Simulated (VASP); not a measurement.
# NbRu (P4/mmm) in VASP: single point with PBEsol

Aim: the single point of NbRu with PBEsol.

Program: VASP 6.6.1. These are calculated values, not measurements. Logs are shortened: lines on timing, memory, paths and dates and some standing lists are left out, and cuts for length are marked.

### 1 The cell of the first run

The structure is tetragonal, space group P4/mmm (No. 123). The conventional cell has a = 3.025 Å, b = 3.025 Å, c = 3.382 Å, α = 90.00°, β = 90.00°, γ = 90.00°. Nb (site symmetry 4/mmm) has 8 Ru at 2.73 Å and 4 Nb at 3.03 Å as nearest neighbours. Ru (site symmetry 4/mmm) has 8 Nb at 2.73 Å and 4 Ru at 3.03 Å as nearest neighbours.

### 2 Single point, PBEsol (cell and atoms relaxed by PAW)

Input file INCAR:

```
PREC     = Accurate       # precision mode
ENCUT    = 520            # plane-wave cutoff, eV
EDIFF    = 1E-7           # SCF threshold, eV
ISMEAR   = -1             # smearing method
SIGMA    = 0.05           # smearing width, eV
LREAL    = F              # projectors in reciprocal space
LASPH    = T              # aspherical terms in the spheres
NELM     = 100            # most SCF steps
ALGO     = Normal         # electronic algorithm
ISIF     = 2              # what is computed and relaxed
LWAVE    = F              # write WAVECAR
LCHARG   = F              # write CHGCAR
GGA      = PS             # functional
NBANDS   = 20             # bands
```

Input file KPOINTS:

```
regular mesh
0
Gamma
  16 16 14
```

Input file POSCAR:

```
NbRu
1.0
    3.0250830344      0.0000000000      0.0000000000
    0.0000000000      3.0250830344      0.0000000000
    0.0000000000      0.0000000000      3.3823046430
Nb Ru
1 1
Direct
    0.0000000000      0.0000000000      0.0000000000
    0.5000000000      0.5000000000      0.5000000000
```

Potentials or basis: VASP PAW PBE potentials, release 64 (Nb_sv, Ru_pv).

Command:

```bash
$ cat potpaw_PBE.64/Nb_sv/POTCAR potpaw_PBE.64/Ru_pv/POTCAR > POTCAR
$ mpirun -np 1 vasp_std > vasp.out
```

OUTCAR:

```text
PREC = Accurate
   ENCUT = 520
   EDIFF = 1E-7
   ISMEAR = -1
   LREAL = F
   LASPH = T
   NELM = 100
   ISIF = 2
   GGA = PS

 ion  position               nearest neighbor table
   1  0.000  0.000  0.000-   2 2.73   2 2.73   2 2.73   2 2.73   2 2.73   2 2.73   2 2.73   2 2.73

   2  0.500  0.500  0.500-   1 2.73   1 2.73   1 2.73   1 2.73   1 2.73   1 2.73   1 2.73   1 2.73

  LATTYP: Found a simple tetragonal cell.
 ALAT       =     3.0250830344
 C/A-ratio  =     1.1180865466

  Lattice vectors:

 A1 = (   3.0250830344,   0.0000000000,   0.0000000000)
 A2 = (   0.0000000000,   3.0250830344,   0.0000000000)
 A3 = (   0.0000000000,   0.0000000000,   3.3823046430)

Analysis of symmetry for initial positions (statically):
=====================================================================
 Subroutine PRICEL returns:
 Original cell was already a primitive cell.

 Routine SETGRP: Setting up the symmetry group for a
 simple tetragonal supercell.

 Subroutine GETGRP returns: Found 16 space group operations
 (whereof 16 operations were pure point group operations)
 out of a pool of 16 trial point group operations.

The static configuration has the point symmetry D_4h.

Analysis of symmetry for dynamics (positions and initial velocities):
=====================================================================
 Subroutine PRICEL returns:
 Original cell was already a primitive cell.

 Routine SETGRP: Setting up the symmetry group for a
 simple tetragonal supercell.

 Subroutine GETGRP returns: Found 16 space group operations
 (whereof 16 operations were pure point group operations)
 out of a pool of 16 trial point group operations.

The dynamic configuration has the point symmetry D_4h.

 Subroutine INISYM returns: Found 16 space group operations
 (whereof 16 operations are pure point group operations),
 and found     1 'primitive' translations

----------------------------------------------------------------------------------------

                                     Primitive cell

  volume of cell :      30.9519

  direct lattice vectors                    reciprocal lattice vectors
[... 79 lines left out ...]
   ISTART =      0    job   : 0-new  1-cont  2-samecut
   ICHARG =      2    charge: 1-file 2-atom 10-const
   ISPIN  =      1    spin polarized calculation?
   LNONCOLLINEAR =      F non collinear calculations
   LSORBIT =      F    spin-orbit coupling
   LASPH  =      T    aspherical Exc in radial PAW
   ENCUT  =  520.0 eV  38.22 Ry    6.18 a.u.   5.62  5.62  6.29*2*pi/ulx,y,z
   NELM   =    100;   NELMIN=  2; NELMDL= -5     # of ELM steps
   EDIFF  = 0.1E-06   stopping-criterion for ELM
   LREAL  =      F    real-space projection
   EDIFFG = 0.1E-05   stopping-criterion for IOM
   NSW    =      0    number of steps for IOM
   IBRION =     -1    ionic relax: 0-MD 1-quasi-New 2-CG
   NFREE  =      0    steps in history (QN), initial steepest desc. (CG)
   ISIF   =      2    stress and relaxation
   ISYM   =      2    0-nonsym 1-usesym 2-fastsym
   POTIM  = 0.5000    time-step for ionic-motion
   TEBEG  =    0.0;   TEEND  =   0.0 temperature during run
   PSTRESS=    0.0 pullay stress
   NELECT =      27.0000    total number of electrons
   NUPDOWN=      -1.0000    fix difference up-down
   EMIN   =  10.00;   EMAX   =-10.00  energy-range for DOS
   EFERMI =   0.00;   METHOD = LEGACY
   ISMEAR =    -1;   SIGMA  =   0.05  broadening in eV -4-tet -1-fermi 0-gaus
   EFERMI_NEDOS =   21; number of points for ismear=-14 and -15
   IALGO  =     38    algorithm
   IMIX   =      4    mixing-type and parameters
     AMIX     =   0.40;   BMIX     =  1.00
     AMIX_MAG =   1.60;   BMIX_MAG =  1.00
  volume/ion in A,a.u.               =      15.48       104.44
  Fermi-wavevector in a.u.,A,eV,Ry     =   1.564229  2.955964 33.290900  2.446812
  Thomas-Fermi vector in A             =   2.666884
   LORBIT       =      0    0 simple, 1 ext, 2 COOP (PROOUT), +10 PAW based schemes
   GGA     = PS    functional components
   LHFCALC =     F    Hartree Fock is set to
   AEXX    =    0.0000 exact exchange contribution
   IVDW    =     0    specifies the selected vdW correction
   LEPSILON=     F    determine dielectric tensor
   LRPA    =     F    only Hartree local field effects (RPA)
 non-spin polarized calculation
  energy-cutoff  :      520.00
  volume of cell :       30.95
 maximum number of plane-waves:       850
 NGX is ok and might be reduce to    24
   NGX = 11   NGY = 11   NGZ = 13

 number of electron      27.0000003 magnetization

 Free energy of the ion-electron system (eV)
  ---------------------------------------------------
  ext. energy  EPLUGINS =         0.00000000
  ---------------------------------------------------
  free energy    TOTEN  =       -21.48449800 eV

  energy without entropy =      -21.46580095  energy(sigma->0) =      -21.47514948

 E-fermi :  12.6174     XC(G=0): -13.4683

 val. band max:       12.6122304846   @ k =   0.3125   0.0625   0.2857
 cond. band min:      12.6197163129   @ k =   0.4375   0.1875   0.0714
 fundamental gap:      0.0074858283
 Fermi energy:        12.6173893726

 k-point     1 :       0.0000    0.0000    0.0000
  band No.  band energies     occupation
      1     -42.6385      2.00000
      2     -30.2141      2.00000
      3     -30.1401      2.00000
      4     -30.1401      2.00000
      5     -18.6100      2.00000
      6     -18.4314      2.00000
[... 541 lines left out ...]
     19      18.0065      0.00000
     20      23.1944      0.00000

 [... further k-points ...]

------------------------ aborting loop because EDIFF is reached ----------------------------------------

  FORCE on cell =-STRESS in cart. coord.  units (eV):
  Direction    XX          YY          ZZ          XY          YZ          ZX
  --------------------------------------------------------------------------------------
  -------------------------------------------------------------------------------------
  Total       -0.0510092     -0.0510092     -0.0514898      0.0000000      0.0000000     -0.0000000
  in kB       -2.6404103     -2.6404103     -2.6652887      0.0000000      0.0000000     -0.0000000
  external PRESSURE =      -2.6487031 kB  Pullay stress =       0.0000000 kB

 VOLUME and BASIS-vectors are now :
 -----------------------------------------------------------------------------
  energy-cutoff  :      520.00
  volume of cell :       30.95
      direct lattice vectors                 reciprocal lattice vectors
     3.025083034  0.000000000  0.000000000     0.330569438  0.000000000  0.000000000
     0.000000000  3.025083034  0.000000000     0.000000000  0.330569438  0.000000000
     0.000000000  0.000000000  3.382304643     0.000000000  0.000000000  0.295656396

 POSITION                                       TOTAL-FORCE (eV/Angst)
 -----------------------------------------------------------------------------------
      0.00000      0.00000      0.00000         0.000000      0.000000      0.000000
      1.51254      1.51254      1.69115         0.000000      0.000000      0.000000
 -----------------------------------------------------------------------------------
    total drift:                                0.000000      0.000000     -0.000000

  FREE ENERGIE OF THE ION-ELECTRON SYSTEM (eV)
  ---------------------------------------------------
  free  energy   TOTEN  =       -21.4844980046 eV

  energy  without entropy=      -21.4658009477  energy(sigma->0) =      -21.47514948
```

Wall time 88 s (1 thread of Intel Xeon 6975P-C (Granite Rapids), shared host); peak memory 0.32 GiB.

Results:

- Free energy: -21.4845 eV
- Pressure: -0.3 GPa
- Band gap on the k mesh: none (metal or under the smearing width)

Caveat: the PAW data sets were made with another functional, which shifts forces and pressure a little.
